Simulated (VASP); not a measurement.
# GdIn3 (Pm-3m) in VASP: single point with PBEsol

Aim: the single point of GdIn3 with PBEsol.

Everything below comes from runs of VASP 6.6.1. Logs are shortened: lines on timing, memory, paths and dates and some standing lists are left out, and cuts for length are marked.

## (1) The cell of the first run

It takes space group Pm-3m (No. 221, cubic). The conventional cell has a = 4.730 Å, b = 4.730 Å, c = 4.730 Å, α = 90.00°, β = 90.00°, γ = 90.00°. Gd (site symmetry m-3m) has 12 In at 3.34 Å within 4.4 Å. In (site symmetry 4/mmm) has 4 Gd at 3.34 Å and 8 In at 3.34 Å within 4.4 Å.

## (2) Single point, PBEsol, collinear spin, ferromagnetic start (26.46 Å³/atom)

The input, INCAR:

```
ALGO = Normal
EDIFF = 1E-6
ENCUT = 600
GGA = PS
GGA_COMPAT = False
ISIF = 2
ISMEAR = -1
ISPIN = 2
LASPH = True
LCHARG = True
LELF = True
LMAXMIX = 6
LORBIT = 11
LREAL = False
LVHAR = True
LWAVE = False
MAGMOM = 7 0 0 0
NBANDS = 40
NELM = 200
PREC = Accurate
SIGMA = 0.05
```

The input, KPOINTS:

```
k-points
0
Gamma
  6 6 6
```

The input, POSCAR:

```
GdIn3
1.0
    4.7303308269      0.0000000000      0.0000000000
    0.0000000000      4.7303308269      0.0000000000
    0.0000000000      0.0000000000      4.7303308269
Gd In
1 3
Direct
    0.0000000000      0.0000000000      0.0000000000
    0.5000000000      0.5000000000      0.0000000000
    0.0000000000      0.5000000000      0.5000000000
    0.5000000000      0.0000000000      0.5000000000
```

Potentials or basis: VASP PAW PBE potentials, release 64 (Gd, In_d).

Run with:

```bash
cat potpaw_PBE.64/Gd/POTCAR potpaw_PBE.64/In_d/POTCAR > POTCAR
mpirun -np 1 vasp_std > vasp.out
```

OUTCAR:

```text
EDIFF = 1E-6
   ENCUT = 600
   GGA = PS
   ISIF = 2
   ISMEAR = -1
   ISPIN = 2
   LASPH = True
   LORBIT = 11
   LREAL = False
   NELM = 200
   PREC = Accurate

 ion  position               nearest neighbor table
   1  0.000  0.000  0.000-   2 3.34   3 3.34   4 3.34   3 3.34   4 3.34   2 3.34   3 3.34   3 3.34
                             2 3.34   4 3.34   4 3.34   2 3.34
   2  0.500  0.500  0.000-   1 3.34   3 3.34   4 3.34   3 3.34   4 3.34   1 3.34   4 3.34   4 3.34
                             1 3.34   3 3.34   3 3.34   1 3.34
   3  0.000  0.500  0.500-   1 3.34   2 3.34   4 3.34   1 3.34   2 3.34   1 3.34   4 3.34   1 3.34
                             2 3.34   4 3.34   2 3.34   4 3.34
   4  0.500  0.000  0.500-   1 3.34   2 3.34   3 3.34   1 3.34   2 3.34   2 3.34   3 3.34   2 3.34
                             1 3.34   3 3.34   1 3.34   3 3.34

  LATTYP: Found a simple cubic cell.
 ALAT       =     4.7303308269

  Lattice vectors:

 A1 = (   4.7303308269,   0.0000000000,   0.0000000000)
 A2 = (   0.0000000000,   4.7303308269,   0.0000000000)
 A3 = (   0.0000000000,   0.0000000000,   4.7303308269)

Analysis of symmetry for initial positions (statically):
=====================================================================
 Subroutine PRICEL returns:
 Original cell was already a primitive cell.

 Routine SETGRP: Setting up the symmetry group for a
 simple cubic supercell.

 Subroutine GETGRP returns: Found 48 space group operations
 (whereof 48 operations were pure point group operations)
 out of a pool of 48 trial point group operations.

The static configuration has the point symmetry O_h .

Analysis of symmetry for dynamics (positions and initial velocities):
=====================================================================
 Subroutine PRICEL returns:
 Original cell was already a primitive cell.

 Routine SETGRP: Setting up the symmetry group for a
 simple cubic supercell.

 Subroutine GETGRP returns: Found 48 space group operations
 (whereof 48 operations were pure point group operations)
 out of a pool of 48 trial point group operations.

The dynamic configuration has the point symmetry O_h .

Analysis of structural, dynamic, and magnetic symmetry:
=====================================================================
 Subroutine PRICEL returns:
 Original cell was already a primitive cell.

 Routine SETGRP: Setting up the symmetry group for a
 simple cubic supercell.

 Subroutine GETGRP returns: Found 48 space group operations
 (whereof 48 operations were pure point group operations)
 out of a pool of 48 trial point group operations.

The overall configuration has the point symmetry O_h .

 Subroutine INISYM returns: Found 48 space group operations
 (whereof 48 operations are pure point group operations),
 and found     1 'primitive' translations

----------------------------------------------------------------------------------------

                                     Primitive cell

  volume of cell :     105.8460

  direct lattice vectors                    reciprocal lattice vectors
     4.730330827  0.000000000  0.000000000     0.211401705  0.000000000  0.000000000
     0.000000000  4.730330827  0.000000000     0.000000000  0.211401705  0.000000000
     0.000000000  0.000000000  4.730330827     0.000000000  0.000000000  0.211401705

  length of vectors
     4.730330827  4.730330827  4.730330827     0.211401705  0.211401705  0.211401705

  position of ions in fractional coordinates (direct lattice)
     0.000000000  0.000000000  0.000000000
     0.500000000  0.500000000  0.000000000
     0.000000000  0.500000000  0.500000000
     0.500000000  0.000000000  0.500000000

  ion indices of the primitive-cell ions
   primitive index   ion index
                 1           1
                 2           2
                 3           3
                 4           4

----------------------------------------------------------------------------------------

 KPOINTS: k-points

Automatic generation of k-mesh.
 Grid dimensions read from file:
 generate k-points for:    6    6    6

 Generating k-lattice:

  Cartesian coordinates                     Fractional coordinates (reciprocal lattice)
     0.035233617  0.000000000  0.000000000     0.166666667  0.000000000  0.000000000
     0.000000000  0.035233617  0.000000000     0.000000000  0.166666667  0.000000000
     0.000000000  0.000000000  0.035233617     0.000000000  0.000000000  0.166666667

  Length of vectors
     0.035233617  0.035233617  0.035233617

  Shift w.r.t. Gamma in fractional coordinates (k-lattice)
     0.000000000  0.000000000  0.000000000

 Subroutine IBZKPT returns following result:
 ===========================================

 Found     20 irreducible k-points:

 Following reciprocal coordinates:
            Coordinates               Weight
  0.000000  0.000000  0.000000      1.000000
  0.166667  0.000000  0.000000      6.000000
  0.333333  0.000000  0.000000      6.000000
  0.500000  0.000000  0.000000      3.000000
  0.166667  0.166667  0.000000     12.000000
  0.333333  0.166667  0.000000     24.000000
[... 12 lines left out ...]
  0.500000  0.500000  0.333333      6.000000
  0.500000  0.500000  0.500000      1.000000
   k-points           NKPTS =     20   k-points in BZ     NKDIM =     20   number of bands    NBANDS=     40
   number of dos      NEDOS =    301   number of ions     NIONS =      4
   total plane-waves  NPLWV =  64000
   dimension x,y,z NGX =    40 NGY =   40 NGZ =   40
   dimension x,y,z NGXF=    80 NGYF=   80 NGZF=   80
   ions per type =               1   3
   NGX,Y,Z   is equivalent  to a cutoff of  14.06, 14.06, 14.06 a.u.
   NGXF,Y,Z  is equivalent  to a cutoff of  28.12, 28.12, 28.12 a.u.
 SYSTEM =  unknown system
   PREC   = accura    normal or accurate (medium, high low for compatibility)
   ISTART =      0    job   : 0-new  1-cont  2-samecut
   ICHARG =      2    charge: 1-file 2-atom 10-const
   ISPIN  =      2    spin polarized calculation?
   LNONCOLLINEAR =      F non collinear calculations
   LSORBIT =      F    spin-orbit coupling
   LASPH  =      T    aspherical Exc in radial PAW
   ENCUT  =  600.0 eV  44.10 Ry    6.64 a.u.   9.45  9.45  9.45*2*pi/ulx,y,z
   NELM   =    200;   NELMIN=  2; NELMDL= -5     # of ELM steps
   EDIFF  = 0.1E-05   stopping-criterion for ELM
   LREAL  =      F    real-space projection
   EDIFFG = 0.1E-04   stopping-criterion for IOM
   NSW    =      0    number of steps for IOM
   IBRION =     -1    ionic relax: 0-MD 1-quasi-New 2-CG
   NFREE  =      0    steps in history (QN), initial steepest desc. (CG)
   ISIF   =      2    stress and relaxation
   ISYM   =      2    0-nonsym 1-usesym 2-fastsym
   POTIM  = 0.5000    time-step for ionic-motion
   TEBEG  =    0.0;   TEEND  =   0.0 temperature during run
   PSTRESS=    0.0 pullay stress
   NELECT =      57.0000    total number of electrons
   NUPDOWN=      -1.0000    fix difference up-down
   EMIN   =  10.00;   EMAX   =-10.00  energy-range for DOS
   EFERMI =   0.00;   METHOD = LEGACY
   ISMEAR =    -1;   SIGMA  =   0.05  broadening in eV -4-tet -1-fermi 0-gaus
   EFERMI_NEDOS =   21; number of points for ismear=-14 and -15
   IALGO  =     38    algorithm
   IMIX   =      4    mixing-type and parameters
     AMIX     =   0.40;   BMIX     =  1.00
     AMIX_MAG =   1.60;   BMIX_MAG =  1.00
  volume/ion in A,a.u.               =      26.46       178.57
  Fermi-wavevector in a.u.,A,eV,Ry     =   1.331910  2.516945 24.136527  1.773985
  Thomas-Fermi vector in A             =   2.460885
   LORBIT       =     11    0 simple, 1 ext, 2 COOP (PROOUT), +10 PAW based schemes
   GGA     = PS    functional components
   LHFCALC =     F    Hartree Fock is set to
   AEXX    =    0.0000 exact exchange contribution
   IVDW    =     0    specifies the selected vdW correction
   LEPSILON=     F    determine dielectric tensor
   LRPA    =     F    only Hartree local field effects (RPA)
 spin polarized calculation
  energy-cutoff  :      600.00
  volume of cell :      105.85
 maximum number of plane-waves:      3575
 NGX is ok and might be reduce to    40
   NGX = 19   NGY = 19   NGZ = 19

 number of electron      57.0000004 magnetization       7.0361006

 Free energy of the ion-electron system (eV)
  ---------------------------------------------------
  ext. energy  EPLUGINS =         0.00000000
  ---------------------------------------------------
  free energy    TOTEN  =       -22.86719646 eV

  energy without entropy =      -22.85048151  energy(sigma->0) =      -22.85883899

 E-fermi :   6.3809     XC(G=0): -10.5715

 val. band max:        6.3444280326   @ k =   0.3333   0.3333   0.0000
 cond. band min:       6.3906214457   @ k =   0.1667   0.1667   0.1667
 fundamental gap:      0.0461934131
 Fermi energy:         6.3809173979

 spin component 1

 k-point     1 :       0.0000    0.0000    0.0000
  band No.  band energies     occupation
      1     -38.8556      1.00000
      2     -16.2536      1.00000
      3     -16.2536      1.00000
      4     -16.2536      1.00000
      5      -8.1424      1.00000
      6      -8.1401      1.00000
[... 849 lines left out ...]
     39      10.4312      0.00000
     40      14.5499      0.00000
 Fermi energy:         6.3809173979

 spin component 2

 k-point     1 :       0.0000    0.0000    0.0000
  band No.  band energies     occupation
      1     -35.7367      1.00000
      2     -14.0291      1.00000
      3     -14.0291      1.00000
      4     -14.0291      1.00000
      5      -8.1486      1.00000
      6      -8.1455      1.00000
[... 849 lines left out ...]
     39      11.3421      0.00000
     40      14.6813      0.00000

------------------------ aborting loop because EDIFF is reached ----------------------------------------

  FORCE on cell =-STRESS in cart. coord.  units (eV):
  Direction    XX          YY          ZZ          XY          YZ          ZX
  --------------------------------------------------------------------------------------
  -------------------------------------------------------------------------------------
  Total       -2.9940172     -2.9940172     -2.9940172      0.0000000     -0.0000000      0.0000000
  in kB      -45.3200452    -45.3200452    -45.3200452      0.0000000     -0.0000000      0.0000000
  external PRESSURE =     -45.3200452 kB  Pullay stress =       0.0000000 kB

 VOLUME and BASIS-vectors are now :
 -----------------------------------------------------------------------------
  energy-cutoff  :      600.00
  volume of cell :      105.85
      direct lattice vectors                 reciprocal lattice vectors
     4.730330827  0.000000000  0.000000000     0.211401705  0.000000000  0.000000000
     0.000000000  4.730330827  0.000000000     0.000000000  0.211401705  0.000000000
     0.000000000  0.000000000  4.730330827     0.000000000  0.000000000  0.211401705

 POSITION                                       TOTAL-FORCE (eV/Angst)
 -----------------------------------------------------------------------------------
      0.00000      0.00000      0.00000         0.000000      0.000000      0.000000
      2.36517      2.36517      0.00000         0.000000      0.000000      0.000000
      0.00000      2.36517      2.36517         0.000000      0.000000      0.000000
      2.36517      0.00000      2.36517         0.000000      0.000000      0.000000
 -----------------------------------------------------------------------------------
    total drift:                               -0.000000     -0.000000     -0.000000

  FREE ENERGIE OF THE ION-ELECTRON SYSTEM (eV)
  ---------------------------------------------------
  free  energy   TOTEN  =       -22.8671964573 eV

  energy  without entropy=      -22.8504815141  energy(sigma->0) =      -22.85883899

 total charge

# of ion       s       p       d       f       tot
--------------------------------------------------
    1        2.022   5.568   0.554   7.029  15.173
    2        0.931   0.613   9.841   0.000  11.385
    3        0.931   0.613   9.841   0.000  11.385
    4        0.931   0.613   9.841   0.000  11.385
--------------------------------------------------
tot          4.814   7.407  30.076   7.029  49.326

 magnetization (x)

# of ion       s       p       d       f       tot
--------------------------------------------------
    1       -0.003  -0.074   0.109   6.768   6.800
    2       -0.012  -0.004   0.001   0.000  -0.015
    3       -0.012  -0.004   0.001   0.000  -0.015
    4       -0.012  -0.004   0.001   0.000  -0.015
--------------------------------------------------
tot         -0.038  -0.085   0.111   6.768   6.756
```

It took 17 min on 1 thread of Intel Xeon 8259CL, shared host; peak memory 0.39 GiB.

Results:

```yaml
Free_energy: -22.8672 eV
Pressure: -4.5 GPa
Band_gap_on_the_k_mesh: zero (filled and empty bands overlap)
Net_moment: 7.04 μB per cell
Site_moments: Gd +6.80; In -0.01 μB
Valence_electrons_inside_the_program's_atomic_spheres: Gd 15.17; In 11.38
```

Caveat: the cell stands under tension; the PAW data sets were made with another functional, which shifts forces and pressure a little; spin-orbit coupling is left out, which moves the levels of the heavy elements; semilocal functionals describe open f shells poorly, which spoils levels, moments and volumes.

The gap in the log of VASP goes by the Fermi energy; the results here count the filled bands.